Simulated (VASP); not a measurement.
# CdAg (Amm2) in VASP: single point with PBEsol

Aim: the single point of CdAg with PBEsol.

Program: VASP 6.6.1. These are calculated values, not measurements. Logs are shortened: lines on timing, memory, paths and dates and some standing lists are left out, and cuts for length are marked.

### 1 The cell of the first run

The typed cell holds 2 atoms: a = 3.729 Å, b = 2.299 Å, c = 2.299 Å, α = 59.97°, β = 90.00°, γ = 90.00°.

### 2 Single point, PBEsol

INCAR reads:

```
PREC = Accurate
ENCUT = 630
EDIFF = 1E-6
ISMEAR = -1
SIGMA = 0.05
LREAL = F
LASPH = T
NELM = 120
ALGO = Normal
ISIF = 2
LWAVE = F
LCHARG = F
GGA = PS
NBANDS = 26
GGA_COMPAT = F
```

KPOINTS reads:

```
regular mesh
0
Gamma
  8 14 14
```

POSCAR reads:

```
CdAg
1.0
    3.7290666497      0.0000000000      0.0000000000
    0.0000000000      1.1490241377      1.9913869654
    0.0000000000     -1.1490241377      1.9913869654
Cd Ag
1 1
Direct
    0.5000000000      0.6665541508      0.6665541508
    0.0000000000      0.3334458492      0.3334458492
```

Potentials or basis: VASP PAW PBE potentials, release 64 (Cd_sv_GW, Ag_sv_GW).

Run with:

```
> cat potpaw_PBE.64/Cd_sv_GW/POTCAR potpaw_PBE.64/Ag_sv_GW/POTCAR > POTCAR
> mpirun -np 1 vasp_std > vasp.out
```

OUTCAR:

```text
PREC = Accurate
   ENCUT = 630
   EDIFF = 1E-6
   ISMEAR = -1
   LREAL = F
   LASPH = T
   NELM = 120
   ISIF = 2
   GGA = PS

 ion  position               nearest neighbor table
   1  0.500  0.667  0.667-   2 2.29   2 2.29   2 2.29   2 2.29   2 2.29   2 2.29
   2  0.000  0.333  0.333-   1 2.29   1 2.29   1 2.29   1 2.29   1 2.29   1 2.29

  LATTYP: Found a base centered orthorhombic cell.
 ALAT       =     2.2980482754
 B/A-ratio  =     1.7331115162
 C/A-ratio  =     1.6227103188

  Lattice vectors:

 A1 = (   0.0000000000,   1.1490241377,  -1.9913869654)
 A2 = (   0.0000000000,   1.1490241377,   1.9913869654)
 A3 = (   3.7290666497,   0.0000000000,   0.0000000000)

Analysis of symmetry for initial positions (statically):
=====================================================================
 Subroutine PRICEL returns:
 Original cell was already a primitive cell.

 Routine SETGRP: Setting up the symmetry group for a
 base centered orthorhombic supercell.

 Subroutine GETGRP returns: Found  4 space group operations
 (whereof  4 operations were pure point group operations)
 out of a pool of  8 trial point group operations.

The static configuration has the point symmetry C_2v.

Analysis of symmetry for dynamics (positions and initial velocities):
=====================================================================
 Subroutine PRICEL returns:
 Original cell was already a primitive cell.

 Routine SETGRP: Setting up the symmetry group for a
 base centered orthorhombic supercell.

 Subroutine GETGRP returns: Found  4 space group operations
 (whereof  4 operations were pure point group operations)
 out of a pool of  8 trial point group operations.

The dynamic configuration has the point symmetry C_2v.

 Subroutine INISYM returns: Found  4 space group operations
 (whereof  4 operations are pure point group operations),
 and found     1 'primitive' translations

----------------------------------------------------------------------------------------

                                     Primitive cell

  volume of cell :      17.0653

  direct lattice vectors                    reciprocal lattice vectors
     3.729066650  0.000000000  0.000000000     0.268163617  0.000000000  0.000000000
     0.000000000  1.149024138  1.991386965     0.000000000  0.435151868  0.251081286
     0.000000000 -1.149024138  1.991386965     0.000000000 -0.435151868  0.251081286

  length of vectors
     3.729066650  2.299103850  2.299103850     0.268163617  0.502393233  0.502393233

  position of ions in fractional coordinates (direct lattice)
     0.500000000  0.666554151  0.666554151
     0.000000000  0.333445849  0.333445849

  ion indices of the primitive-cell ions
   primitive index   ion index
                 1           1
                 2           2

----------------------------------------------------------------------------------------

 KPOINTS: regular mesh

Automatic generation of k-mesh.
 Grid dimensions read from file:
 generate k-points for:    8   14   14

 Generating k-lattice:

  Cartesian coordinates                     Fractional coordinates (reciprocal lattice)
     0.033520452  0.000000000  0.000000000     0.125000000  0.000000000  0.000000000
     0.000000000  0.031082276  0.017934378     0.000000000  0.071428571 -0.000000000
     0.000000000 -0.031082276  0.017934378     0.000000000 -0.000000000  0.071428571

  Length of vectors
     0.033520452  0.035885231  0.035885231

  Shift w.r.t. Gamma in fractional coordinates (k-lattice)
     0.000000000  0.000000000  0.000000000

 Subroutine IBZKPT returns following result:
 ===========================================

 Found    285 irreducible k-points:

 Following reciprocal coordinates:
            Coordinates               Weight
  0.000000  0.000000  0.000000      1.000000
  0.125000  0.000000  0.000000      2.000000
  0.250000  0.000000  0.000000      2.000000
  0.375000  0.000000  0.000000      2.000000
  0.500000  0.000000  0.000000      1.000000
  0.000000  0.071429 -0.000000      4.000000
[... 16 lines left out ...]
  0.250000  0.285714  0.000000      8.000000
  0.375000  0.285714  0.000000      8.000000
 [... further k-points ...]
   k-points           NKPTS =    285   k-points in BZ     NKDIM =    285   number of bands    NBANDS=     26
   number of dos      NEDOS =    301   number of ions     NIONS =      2
   total plane-waves  NPLWV =  12800
   dimension x,y,z NGX =    32 NGY =   20 NGZ =   20
   dimension x,y,z NGXF=    64 NGYF=   40 NGZF=   40
   ions per type =               1   1
   NGX,Y,Z   is equivalent  to a cutoff of  14.27, 14.46, 14.46 a.u.
   NGXF,Y,Z  is equivalent  to a cutoff of  28.53, 28.92, 28.92 a.u.
 SYSTEM =  unknown system
   PREC   = accura    normal or accurate (medium, high low for compatibility)
   ISTART =      0    job   : 0-new  1-cont  2-samecut
   ICHARG =      2    charge: 1-file 2-atom 10-const
   ISPIN  =      1    spin polarized calculation?
   LNONCOLLINEAR =      F non collinear calculations
   LSORBIT =      F    spin-orbit coupling
   LASPH  =      T    aspherical Exc in radial PAW
   ENCUT  =  630.0 eV  46.30 Ry    6.80 a.u.   7.63  4.71  4.71*2*pi/ulx,y,z
   NELM   =    120;   NELMIN=  2; NELMDL= -5     # of ELM steps
   EDIFF  = 0.1E-05   stopping-criterion for ELM
   LREAL  =      F    real-space projection
[... 7 lines left out ...]
   TEBEG  =    0.0;   TEEND  =   0.0 temperature during run
   PSTRESS=    0.0 pullay stress
   NELECT =      39.0000    total number of electrons
   NUPDOWN=      -1.0000    fix difference up-down
   EMIN   =  10.00;   EMAX   =-10.00  energy-range for DOS
   EFERMI =   0.00;   METHOD = LEGACY
   ISMEAR =    -1;   SIGMA  =   0.05  broadening in eV -4-tet -1-fermi 0-gaus
   EFERMI_NEDOS =   21; number of points for ismear=-14 and -15
   IALGO  =     38    algorithm
   IMIX   =      4    mixing-type and parameters
     AMIX     =   0.40;   BMIX     =  1.00
     AMIX_MAG =   1.60;   BMIX_MAG =  1.00
  volume/ion in A,a.u.               =       8.53        57.58
  Fermi-wavevector in a.u.,A,eV,Ry     =   2.156377  4.074962 63.266578  4.649962
  Thomas-Fermi vector in A             =   3.131239
   LORBIT       =      0    0 simple, 1 ext, 2 COOP (PROOUT), +10 PAW based schemes
   GGA     = PS    functional components
   LHFCALC =     F    Hartree Fock is set to
   AEXX    =    0.0000 exact exchange contribution
   IVDW    =     0    specifies the selected vdW correction
   LEPSILON=     F    determine dielectric tensor
   LRPA    =     F    only Hartree local field effects (RPA)
 non-spin polarized calculation
  energy-cutoff  :      630.00
  volume of cell :       17.07
 maximum number of plane-waves:       628
 NGX is ok and might be reduce to    32
   NGX = 15   NGY =  9   NGZ =  9

 number of electron      39.0000009 magnetization

 Free energy of the ion-electron system (eV)
  ---------------------------------------------------
  ext. energy  EPLUGINS =         0.00000000
  ---------------------------------------------------
  free energy    TOTEN  =        12.67453167 eV

  energy without entropy =       12.67719242  energy(sigma->0) =       12.67586204

 E-fermi :  22.8086     XC(G=0): -17.7018

 val. band max:       22.8063016712   @ k =   0.1250   0.5000  -0.0000
 cond. band min:      22.8835735697   @ k =   0.5000  -0.4286   0.4286
 fundamental gap:      0.0772718985
 Fermi energy:        22.8086435445

 k-point     1 :       0.0000    0.0000    0.0000
  band No.  band energies     occupation
      1     -84.7216      2.00000
      2     -74.1401      2.00000
      3     -45.9727      2.00000
      4     -45.3761      2.00000
      5     -45.3752      2.00000
      6     -37.8435      2.00000
[... 18 lines left out ...]
     25      44.9101      0.00000
     26      44.9510      0.00000

 k-point     2 :       0.1250    0.0000    0.0000
  band No.  band energies     occupation
      1     -84.7214      2.00000
      2     -74.1409      2.00000
      3     -45.9617      2.00000
      4     -45.3759      2.00000
      5     -45.3750      2.00000
      6     -37.8608      2.00000
[... 18 lines left out ...]
     25      43.4953      0.00000
     26      43.5285      0.00000

 k-point     3 :       0.2500    0.0000    0.0000
  band No.  band energies     occupation
      1     -84.7209      2.00000
      2     -74.1428      2.00000
      3     -45.9350      2.00000
      4     -45.3755      2.00000
      5     -45.3746      2.00000
      6     -37.9028      2.00000
[... 18 lines left out ...]
     25      42.4611      0.00000
     26      42.4884      0.00000

 k-point     4 :       0.3750    0.0000    0.0000
  band No.  band energies     occupation
      1     -84.7204      2.00000
      2     -74.1447      2.00000
      3     -45.9081      2.00000
      4     -45.3751      2.00000
      5     -45.3742      2.00000
      6     -37.9450      2.00000
[... 18 lines left out ...]
     25      42.2665      0.00000
     26      42.2871      0.00000

 k-point     5 :       0.5000    0.0000    0.0000
  band No.  band energies     occupation
      1     -84.7202      2.00000
      2     -74.1455      2.00000
      3     -45.8968      2.00000
      4     -45.3749      2.00000
      5     -45.3741      2.00000
      6     -37.9625      2.00000
[... 18 lines left out ...]
     25      42.7931      0.00000
     26      42.9670      0.00000

 k-point     6 :       0.0000    0.0714   -0.0000
  band No.  band energies     occupation
      1     -84.7130      2.00000
      2     -74.1277      2.00000
      3     -45.9621      2.00000
      4     -45.4295      2.00000
      5     -45.3887      2.00000
      6     -37.8372      2.00000
[... 427 lines left out ...]
 k-point    21 :       0.0000    0.2857    0.0000
  band No.  band energies     occupation
      1     -84.6153      2.00000
      2     -73.9859      2.00000
      3     -46.0311      2.00000
      4     -45.8413      2.00000
      5     -45.5332      2.00000
      6     -37.8669      2.00000
[... 18 lines left out ...]
     25      40.2544      0.00000
     26      40.7427      0.00000

 k-point    22 :       0.1250    0.2857    0.0000
  band No.  band energies     occupation
      1     -84.6152      2.00000
      2     -73.9862      2.00000
      3     -46.0333      2.00000
      4     -45.8376      2.00000
      5     -45.5329      2.00000
      6     -37.8661      2.00000
[... 18 lines left out ...]
     25      39.3631      0.00000
     26      41.5263      0.00000

 k-point    23 :       0.2500    0.2857    0.0000
  band No.  band energies     occupation
      1     -84.6150      2.00000
      2     -73.9870      2.00000
      3     -46.0380      2.00000
      4     -45.8294      2.00000
      5     -45.5321      2.00000
      6     -37.8620      2.00000
[... 18 lines left out ...]
     25      38.6502      0.00000
     26      41.6430      0.00000

 k-point    24 :       0.3750    0.2857    0.0000
  band No.  band energies     occupation
      1     -84.6147      2.00000
      2     -73.9878      2.00000
      3     -46.0420      2.00000
      4     -45.8219      2.00000
      5     -45.5314      2.00000
      6     -37.8528      2.00000
[... 18 lines left out ...]
     25      40.0879      0.00000
     26      41.3869      0.00000

 [... further k-points ...]

------------------------ aborting loop because EDIFF is reached ----------------------------------------

  FORCE on cell =-STRESS in cart. coord.  units (eV):
  Direction    XX          YY          ZZ          XY          YZ          ZX
  --------------------------------------------------------------------------------------
  -------------------------------------------------------------------------------------
  Total       58.9434506     58.9899108     58.9477873      0.0000000      0.0000000      0.0000000
  in kB     5533.8984477   5538.2603556   5534.3055967      0.0000000      0.0000000      0.0000000
  external PRESSURE =    5535.4881333 kB  Pullay stress =       0.0000000 kB

 VOLUME and BASIS-vectors are now :
 -----------------------------------------------------------------------------
  energy-cutoff  :      630.00
  volume of cell :       17.07
      direct lattice vectors                 reciprocal lattice vectors
     3.729066650  0.000000000  0.000000000     0.268163617  0.000000000  0.000000000
     0.000000000  1.149024138  1.991386965     0.000000000  0.435151868  0.251081286
     0.000000000 -1.149024138  1.991386965     0.000000000 -0.435151868  0.251081286

 POSITION                                       TOTAL-FORCE (eV/Angst)
 -----------------------------------------------------------------------------------
      1.86453      0.00000      2.65473         0.000000      0.000000      0.000356
      0.00000      0.00000      1.32804         0.000000      0.000000     -0.000356
 -----------------------------------------------------------------------------------
    total drift:                                0.000000      0.000000     -0.000014

  FREE ENERGIE OF THE ION-ELECTRON SYSTEM (eV)
  ---------------------------------------------------
  free  energy   TOTEN  =        12.6745316702 eV

  energy  without entropy=       12.6771924154  energy(sigma->0) =       12.67586204
```

Run time: 69 s. Hardware: 1 thread of AMD EPYC 9R45 (Zen 5), shared host; peak memory 0.3 GiB.

Results:

| Item | Value |
| --- | --- |
| Free energy | 12.6745 eV |
| Pressure | 553.5 GPa |
| Band gap on the k mesh | zero (an odd number of electrons rules out a gap without spin polarisation) |

Caveat: the cell stands under pressure; the PAW data sets were made with another functional, which shifts forces and pressure a little.

The gap in the log of VASP goes by the Fermi energy; the results here count the filled bands.